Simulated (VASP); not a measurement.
# Dynamics of CsLi2BrCl2 at finite temperature, part 2 of 3

Wanted: temperature, pressure and structure of CsLi2BrCl2 along a short trajectory. The cell is invented: it takes the structure of a Materials Project entry for CsLi2Cl3 (space group 71 there), with some of its atoms replaced by other elements, volume scaled by an estimate. It may not be a known or stable phase.

VASP 6.6.1; LDA; plane waves and PAW (Cs_sv, Br, Cl, Li); invented cell.

So far. Step 2 (Relax the host): The run ended after 18 ionic steps, 0.097 eV below its first step, once forces and stress met EDIFFG = -0.02.

### Step 3. Molecular dynamics

System of this step: CsLi2BrCl2. Symmetry: Immm, No. 71, orthorhombic system. The conventional cell has a = 4.435 Å, b = 5.168 Å, c = 12.384 Å, α = 90.00°, β = 90.00°, γ = 90.00°. Nearest to Cs lie 4 Br at 3.41 Å and 8 Cl at 3.55 to 4.28 Å and 10 Li at 3.70 to 4.22 Å. Nearest to Br lie 2 Li at 2.49 Å and 4 Cs at 3.41 Å. Nearest to Cl lie 4 Li at 2.40 to 2.60 Å and 4 Cs at 3.55 to 4.28 Å. Nearest to Li lie 4 Cl at 2.40 to 2.60 Å and 1 Br at 2.49 Å. it takes the structure of a Materials Project entry for CsLi2Cl3 (space group 71 there), with some of its atoms replaced by other elements, volume scaled by an estimate. Farther neighbours and most contacts between anions are not listed.

Few k-points, a looser threshold and, at fixed cell, a modest cutoff make many steps affordable, at some cost in the accuracy of forces and more in that of pressure. The electronic smearing is set to the highest ionic temperature of the stage, and to no less than 300 K.

File INCAR:

```
SYSTEM = CsLi2BrCl2
PREC = Normal
ENCUT = 230
EDIFF = 1E-04
NELM = 120
ISMEAR = -1
SIGMA = 0.0259
LREAL = Auto
ALGO = VeryFast
GGA = CA
NBANDS = 88
LWAVE = .FALSE.
LCHARG = .FALSE.
NCORE = 4
IBRION = 0
NSW = 200
POTIM = 1
TEBEG = 300
TEEND = 300
ISYM = 0
ISIF = 2
NELMIN = 4
MAXMIX = 40
NBLOCK = 1
RANDOM_SEED = 264467 0 0
NWRITE = 1
MDALGO = 1
ANDERSEN_PROB = 0.1
```

File POSCAR:

```
CsLi2BrCl2
1.0
   -2.2176940155      2.5841741546      6.1922281179
    4.4353880310     -5.1683483092     12.3844562358
    4.4353880310      5.1683483092    -12.3844562358
Cs Br Cl Li
4 4 8 8
Direct
    0.5000000000      0.2500000000      0.0000000000
    0.5000000000      0.2500000000      0.5000000000
    0.5000000000      0.7500000000      0.0000000000
    0.5000000000      0.7500000000      0.5000000000
    0.0000000000      0.0000000000      0.0000000000
    0.0000000000      0.0000000000      0.5000000000
    0.0000000000      0.5000000000      0.0000000000
    0.0000000000      0.5000000000      0.5000000000
    0.2758527220      0.3879263610      0.2500000000
    0.2758527220      0.3879263610      0.7500000000
    0.2758527220      0.8879263610      0.2500000000
    0.2758527220      0.8879263610      0.7500000000
    0.7241472780      0.1120736390      0.2500000000
    0.7241472780      0.1120736390      0.7500000000
    0.7241472780      0.6120736390      0.2500000000
    0.7241472780      0.6120736390      0.7500000000
    0.7990480144      0.3995240072      0.0000000000
    0.7990480144      0.3995240072      0.5000000000
    0.7990480144      0.8995240072      0.0000000000
    0.7990480144      0.8995240072      0.5000000000
    0.2009519856      0.1004759928      0.0000000000
    0.2009519856      0.1004759928      0.5000000000
    0.2009519856      0.6004759928      0.0000000000
    0.2009519856      0.6004759928      0.5000000000
```

File KPOINTS:

```
Automatic mesh
0
Gamma
1 1 1
0 0 0
```

The projector-augmented-wave data sets are Cs_sv, Br, Cl and Li (LDA family, release 64).

Run with:

```sh
> mpirun -np 4 vasp_gam
```

Log:

```text
[banner, memory and clock lines left out]
running    4 mpi-ranks, on    1 nodes
 distrk:  each k-point on    4 cores,    1 groups
 distr:  one band on    4 cores,    1 groups

 POSCAR found type information on POSCAR CsBrClLi
 POSCAR found :  4 types and      24 ions
 LDA part: xc-table for (Slater(with rela. corr.)+CA(PZ))
 , standard interpolation
 POSCAR, INCAR and KPOINTS ok, starting setup
 FFT: planning ... GRIDC
 FFT: planning ... GRID_SOFT
 FFT: planning ... GRID
 WAVECAR not read
 prediction of wavefunctions initialized - no I/O
 entering main loop
       N       E                     dE             d eps       ncg     rms          rms(c)
RMM:   1     0.141102098208E+04    0.14110E+04   -0.26785E+04    88   0.570E+02
RMM:   2     0.584648563440E+03   -0.82637E+03   -0.86743E+03    88   0.169E+02
RMM:   3     0.254058240673E+03   -0.33059E+03   -0.38739E+03    88   0.114E+02
RMM:   4     0.831656092375E+02   -0.17089E+03   -0.17677E+03    88   0.886E+01
RMM:   5    -0.253014986246E+02   -0.10847E+03   -0.92511E+02    88   0.547E+01
RMM:   6    -0.750391047855E+02   -0.49738E+02   -0.33845E+02    88   0.372E+01
RMM:   7    -0.869547864760E+02   -0.11916E+02   -0.11519E+02    88   0.186E+01
RMM:   8    -0.907096291322E+02   -0.37548E+01   -0.34874E+01    88   0.109E+01
RMM:   9    -0.921484746242E+02   -0.14388E+01   -0.14253E+01   187   0.539E+00
RMM:  10    -0.922928432514E+02   -0.14437E+00   -0.15651E+00   180   0.180E+00
RMM:  11    -0.923129229207E+02   -0.20080E-01   -0.19986E-01   185   0.757E-01
RMM:  12    -0.923202011667E+02   -0.72782E-02   -0.72831E-02   168   0.362E-01    0.122E+01
RMM:  13    -0.907211012183E+02    0.15991E+01   -0.27901E+00   215   0.289E+00    0.888E+00
RMM:  14    -0.903702669928E+02    0.35083E+00   -0.18124E+00   212   0.224E+00    0.236E+00
RMM:  15    -0.903312048199E+02    0.39062E-01   -0.15067E-01   176   0.876E-01    0.349E-01
RMM:  16    -0.903300484443E+02    0.11564E-02   -0.23832E-02   176   0.403E-01    0.348E-01
RMM:  17    -0.903297313326E+02    0.31711E-03   -0.31296E-03   178   0.137E-01    0.802E-02
RMM:  18    -0.903296289572E+02    0.10238E-03   -0.11266E-03   170   0.724E-02    0.238E-02
RMM:  19    -0.903296422044E+02   -0.13247E-04   -0.22108E-04   119   0.327E-02
      1 T=   300. E= -.89437533E+02 F= -.90329642E+02 E0= -.90329642E+02  EK= 0.89211E+00 SP= 0.00E+00 SK= 0.00E+00
 bond charge predicted
       N       E                     dE             d eps       ncg     rms          rms(c)
RMM:   1    -0.903242573486E+02    0.53716E-02   -0.34833E-01   176   0.130E+00    0.298E-01
RMM:   2    -0.903280867799E+02   -0.38294E-02   -0.51584E-02   176   0.611E-01    0.577E-02
RMM:   3    -0.903289553983E+02   -0.86862E-03   -0.92405E-03   163   0.230E-01    0.995E-02
RMM:   4    -0.903289653830E+02   -0.99847E-05   -0.17213E-03   150   0.107E-01    0.860E-02
RMM:   5    -0.903287673507E+02    0.19803E-03   -0.75999E-04   152   0.579E-02    0.185E-02
RMM:   6    -0.903288239406E+02   -0.56590E-04   -0.30631E-04   138   0.352E-02
      2 T=   282. E= -.89488999E+02 F= -.90328824E+02 E0= -.90328824E+02  EK= 0.83983E+00 SP= 0.00E+00 SK= 0.00E+00
[... from here on, the cycles between the ionic steps are left out ...]
      4 T=   302. E= -.89422634E+02 F= -.90320186E+02 E0= -.90320186E+02  EK= 0.89755E+00 SP= 0.00E+00 SK= 0.00E+00
      7 T=   331. E= -.89312849E+02 F= -.90296277E+02 E0= -.90296277E+02  EK= 0.98343E+00 SP= 0.00E+00 SK= 0.00E+00
     10 T=   366. E= -.89170106E+02 F= -.90259171E+02 E0= -.90259171E+02  EK= 0.10891E+01 SP= 0.00E+00 SK= 0.00E+00
     13 T=   350. E= -.89167853E+02 F= -.90209524E+02 E0= -.90209524E+02  EK= 0.10417E+01 SP= 0.00E+00 SK= 0.00E+00
     16 T=   320. E= -.89215475E+02 F= -.90167384E+02 E0= -.90167384E+02  EK= 0.95191E+00 SP= 0.00E+00 SK= 0.00E+00
     19 T=   254. E= -.89367868E+02 F= -.90121915E+02 E0= -.90121915E+02  EK= 0.75405E+00 SP= 0.00E+00 SK= 0.00E+00
     22 T=   252. E= -.89334496E+02 F= -.90083892E+02 E0= -.90083892E+02  EK= 0.74940E+00 SP= 0.00E+00 SK= 0.00E+00
     25 T=   281. E= -.89212848E+02 F= -.90049626E+02 E0= -.90049626E+02  EK= 0.83678E+00 SP= 0.00E+00 SK= 0.00E+00
     28 T=   394. E= -.88868084E+02 F= -.90039478E+02 E0= -.90039478E+02  EK= 0.11714E+01 SP= 0.00E+00 SK= 0.00E+00
     31 T=   414. E= -.88798158E+02 F= -.90027599E+02 E0= -.90027599E+02  EK= 0.12294E+01 SP= 0.00E+00 SK= 0.00E+00
     34 T=   351. E= -.88965559E+02 F= -.90009054E+02 E0= -.90009054E+02  EK= 0.10435E+01 SP= 0.00E+00 SK= 0.00E+00
     37 T=   221. E= -.89325698E+02 F= -.89981877E+02 E0= -.89981877E+02  EK= 0.65618E+00 SP= 0.00E+00 SK= 0.00E+00
     40 T=   209. E= -.89342032E+02 F= -.89962272E+02 E0= -.89962272E+02  EK= 0.62024E+00 SP= 0.00E+00 SK= 0.00E+00
     43 T=   228. E= -.89265247E+02 F= -.89943968E+02 E0= -.89943968E+02  EK= 0.67872E+00 SP= 0.00E+00 SK= 0.00E+00
     46 T=   205. E= -.89318868E+02 F= -.89929191E+02 E0= -.89929191E+02  EK= 0.61032E+00 SP= 0.00E+00 SK= 0.00E+00
     49 T=   183. E= -.89380573E+02 F= -.89925092E+02 E0= -.89925092E+02  EK= 0.54452E+00 SP= 0.00E+00 SK= 0.00E+00
     52 T=   216. E= -.89279374E+02 F= -.89921824E+02 E0= -.89921824E+02  EK= 0.64245E+00 SP= 0.00E+00 SK= 0.00E+00
     55 T=   231. E= -.89243770E+02 F= -.89929052E+02 E0= -.89929052E+02  EK= 0.68528E+00 SP= 0.00E+00 SK= 0.00E+00
     58 T=   237. E= -.89224119E+02 F= -.89927961E+02 E0= -.89927961E+02  EK= 0.70384E+00 SP= 0.00E+00 SK= 0.00E+00
     61 T=   228. E= -.89241408E+02 F= -.89918491E+02 E0= -.89918491E+02  EK= 0.67708E+00 SP= 0.00E+00 SK= 0.00E+00
     64 T=   266. E= -.89100350E+02 F= -.89889794E+02 E0= -.89889794E+02  EK= 0.78944E+00 SP= 0.00E+00 SK= 0.00E+00
     67 T=   235. E= -.89167398E+02 F= -.89867354E+02 E0= -.89867354E+02  EK= 0.69996E+00 SP= 0.00E+00 SK= 0.00E+00
     70 T=   196. E= -.89255194E+02 F= -.89839054E+02 E0= -.89839054E+02  EK= 0.58386E+00 SP= 0.00E+00 SK= 0.00E+00
     73 T=   205. E= -.89204420E+02 F= -.89812429E+02 E0= -.89812429E+02  EK= 0.60801E+00 SP= 0.00E+00 SK= 0.00E+00
     76 T=   221. E= -.89149614E+02 F= -.89806575E+02 E0= -.89806575E+02  EK= 0.65696E+00 SP= 0.00E+00 SK= 0.00E+00
     79 T=   321. E= -.88846280E+02 F= -.89800899E+02 E0= -.89800899E+02  EK= 0.95462E+00 SP= 0.00E+00 SK= 0.00E+00
     82 T=   290. E= -.88928679E+02 F= -.89791752E+02 E0= -.89791752E+02  EK= 0.86307E+00 SP= 0.00E+00 SK= 0.00E+00
     85 T=   217. E= -.89133740E+02 F= -.89779550E+02 E0= -.89779550E+02  EK= 0.64581E+00 SP= 0.00E+00 SK= 0.00E+00
     88 T=   191. E= -.89204947E+02 F= -.89773996E+02 E0= -.89773996E+02  EK= 0.56905E+00 SP= 0.00E+00 SK= 0.00E+00
     91 T=   204. E= -.89169124E+02 F= -.89776669E+02 E0= -.89776669E+02  EK= 0.60754E+00 SP= 0.00E+00 SK= 0.00E+00
     94 T=   274. E= -.88973462E+02 F= -.89787967E+02 E0= -.89787967E+02  EK= 0.81451E+00 SP= 0.00E+00 SK= 0.00E+00
     97 T=   289. E= -.88938347E+02 F= -.89796765E+02 E0= -.89796765E+02  EK= 0.85842E+00 SP= 0.00E+00 SK= 0.00E+00
    100 T=   282. E= -.88950991E+02 F= -.89789694E+02 E0= -.89789694E+02  EK= 0.83870E+00 SP= 0.00E+00 SK= 0.00E+00
    103 T=   304. E= -.88888293E+02 F= -.89790653E+02 E0= -.89790653E+02  EK= 0.90236E+00 SP= 0.00E+00 SK= 0.00E+00
    106 T=   302. E= -.88897893E+02 F= -.89794253E+02 E0= -.89794253E+02  EK= 0.89636E+00 SP= 0.00E+00 SK= 0.00E+00
    109 T=   335. E= -.88798098E+02 F= -.89794352E+02 E0= -.89794352E+02  EK= 0.99625E+00 SP= 0.00E+00 SK= 0.00E+00
    112 T=   323. E= -.88814548E+02 F= -.89775614E+02 E0= -.89775614E+02  EK= 0.96107E+00 SP= 0.00E+00 SK= 0.00E+00
    115 T=   299. E= -.88862220E+02 F= -.89749859E+02 E0= -.89749859E+02  EK= 0.88764E+00 SP= 0.00E+00 SK= 0.00E+00
    118 T=   320. E= -.88785187E+02 F= -.89735860E+02 E0= -.89735860E+02  EK= 0.95067E+00 SP= 0.00E+00 SK= 0.00E+00
    121 T=   326. E= -.88779577E+02 F= -.89748035E+02 E0= -.89748035E+02  EK= 0.96846E+00 SP= 0.00E+00 SK= 0.00E+00
    124 T=   299. E= -.88859501E+02 F= -.89747621E+02 E0= -.89747621E+02  EK= 0.88812E+00 SP= 0.00E+00 SK= 0.00E+00
    127 T=   292. E= -.88870027E+02 F= -.89739282E+02 E0= -.89739282E+02  EK= 0.86926E+00 SP= 0.00E+00 SK= 0.00E+00
    130 T=   215. E= -.89093756E+02 F= -.89732332E+02 E0= -.89732332E+02  EK= 0.63858E+00 SP= 0.00E+00 SK= 0.00E+00
    133 T=   182. E= -.89198370E+02 F= -.89739190E+02 E0= -.89739190E+02  EK= 0.54082E+00 SP= 0.00E+00 SK= 0.00E+00
    136 T=   218. E= -.89076585E+02 F= -.89724824E+02 E0= -.89724824E+02  EK= 0.64824E+00 SP= 0.00E+00 SK= 0.00E+00
    139 T=   216. E= -.89079323E+02 F= -.89722449E+02 E0= -.89722449E+02  EK= 0.64313E+00 SP= 0.00E+00 SK= 0.00E+00
    142 T=   192. E= -.89161806E+02 F= -.89731884E+02 E0= -.89731884E+02  EK= 0.57008E+00 SP= 0.00E+00 SK= 0.00E+00
    145 T=   243. E= -.89011367E+02 F= -.89734433E+02 E0= -.89734433E+02  EK= 0.72307E+00 SP= 0.00E+00 SK= 0.00E+00
    148 T=   288. E= -.88891590E+02 F= -.89746671E+02 E0= -.89746671E+02  EK= 0.85508E+00 SP= 0.00E+00 SK= 0.00E+00
    151 T=   282. E= -.88895917E+02 F= -.89734931E+02 E0= -.89734931E+02  EK= 0.83901E+00 SP= 0.00E+00 SK= 0.00E+00
    154 T=   266. E= -.88921014E+02 F= -.89713206E+02 E0= -.89713206E+02  EK= 0.79219E+00 SP= 0.00E+00 SK= 0.00E+00
    157 T=   315. E= -.88751233E+02 F= -.89688883E+02 E0= -.89688883E+02  EK= 0.93765E+00 SP= 0.00E+00 SK= 0.00E+00
    160 T=   307. E= -.88751797E+02 F= -.89663059E+02 E0= -.89663059E+02  EK= 0.91126E+00 SP= 0.00E+00 SK= 0.00E+00
    163 T=   311. E= -.88724606E+02 F= -.89648297E+02 E0= -.89648297E+02  EK= 0.92369E+00 SP= 0.00E+00 SK= 0.00E+00
    166 T=   288. E= -.88783194E+02 F= -.89638520E+02 E0= -.89638520E+02  EK= 0.85533E+00 SP= 0.00E+00 SK= 0.00E+00
    169 T=   239. E= -.88908948E+02 F= -.89620892E+02 E0= -.89620892E+02  EK= 0.71194E+00 SP= 0.00E+00 SK= 0.00E+00
    172 T=   236. E= -.88888768E+02 F= -.89591203E+02 E0= -.89591203E+02  EK= 0.70243E+00 SP= 0.00E+00 SK= 0.00E+00
    175 T=   226. E= -.88901116E+02 F= -.89572766E+02 E0= -.89572766E+02  EK= 0.67165E+00 SP= 0.00E+00 SK= 0.00E+00
    178 T=   215. E= -.88911209E+02 F= -.89549743E+02 E0= -.89549743E+02  EK= 0.63853E+00 SP= 0.00E+00 SK= 0.00E+00
    181 T=   243. E= -.88816338E+02 F= -.89537588E+02 E0= -.89537588E+02  EK= 0.72125E+00 SP= 0.00E+00 SK= 0.00E+00
    184 T=   216. E= -.88898480E+02 F= -.89539931E+02 E0= -.89539931E+02  EK= 0.64145E+00 SP= 0.00E+00 SK= 0.00E+00
    187 T=   198. E= -.88951805E+02 F= -.89540780E+02 E0= -.89540780E+02  EK= 0.58897E+00 SP= 0.00E+00 SK= 0.00E+00
    190 T=   305. E= -.88595424E+02 F= -.89503212E+02 E0= -.89503212E+02  EK= 0.90779E+00 SP= 0.00E+00 SK= 0.00E+00
    193 T=   276. E= -.88624769E+02 F= -.89445873E+02 E0= -.89445873E+02  EK= 0.82110E+00 SP= 0.00E+00 SK= 0.00E+00
    196 T=   243. E= -.88681245E+02 F= -.89402542E+02 E0= -.89402542E+02  EK= 0.72130E+00 SP= 0.00E+00 SK= 0.00E+00
    199 T=   251. E= -.88637081E+02 F= -.89383659E+02 E0= -.89383659E+02  EK= 0.74658E+00 SP= 0.00E+00 SK= 0.00E+00
 bond charge predicted
 prediction of wavefunctions
       N       E                     dE             d eps       ncg     rms          rms(c)
RMM:   1    -0.893853268127E+02   -0.16779E-02   -0.13566E-02   172   0.266E-01    0.987E-02
RMM:   2    -0.893853413997E+02   -0.14587E-04   -0.21536E-03   157   0.118E-01    0.624E-02
RMM:   3    -0.893853108102E+02    0.30590E-04   -0.69407E-04   144   0.559E-02    0.463E-02
RMM:   4    -0.893852744643E+02    0.36346E-04   -0.18150E-04   117   0.319E-02
    200 T=   265. E= -.88597686E+02 F= -.89385274E+02 E0= -.89385274E+02  EK= 0.78759E+00 SP= 0.00E+00 SK= 0.00E+00
 bond charge predicted
 prediction of wavefunctions
 wavefunctions rotated
```

Run time: 5.6 min. Hardware: 4 MPI ranks of Intel Xeon 6975P-C (Granite Rapids), shared host; peak memory 0.61 GiB.

(Part 2 of 3 ends here.)

[Lines on the potential files, build, host, timing and source positions are cut from VASP's logs without a mark.]

[Logs are printed without paths, hosts, clocks, repeated set-up lines and the standing remarks that a program may print on its own settings, such as how far it seeks lower states.]

[Hosts, paths, dates, database ids (printed as entryN), source tags and the programs' standing remarks are cut or masked in the printed files.]

[Runs that stopped without an error message from VASP are left out.]
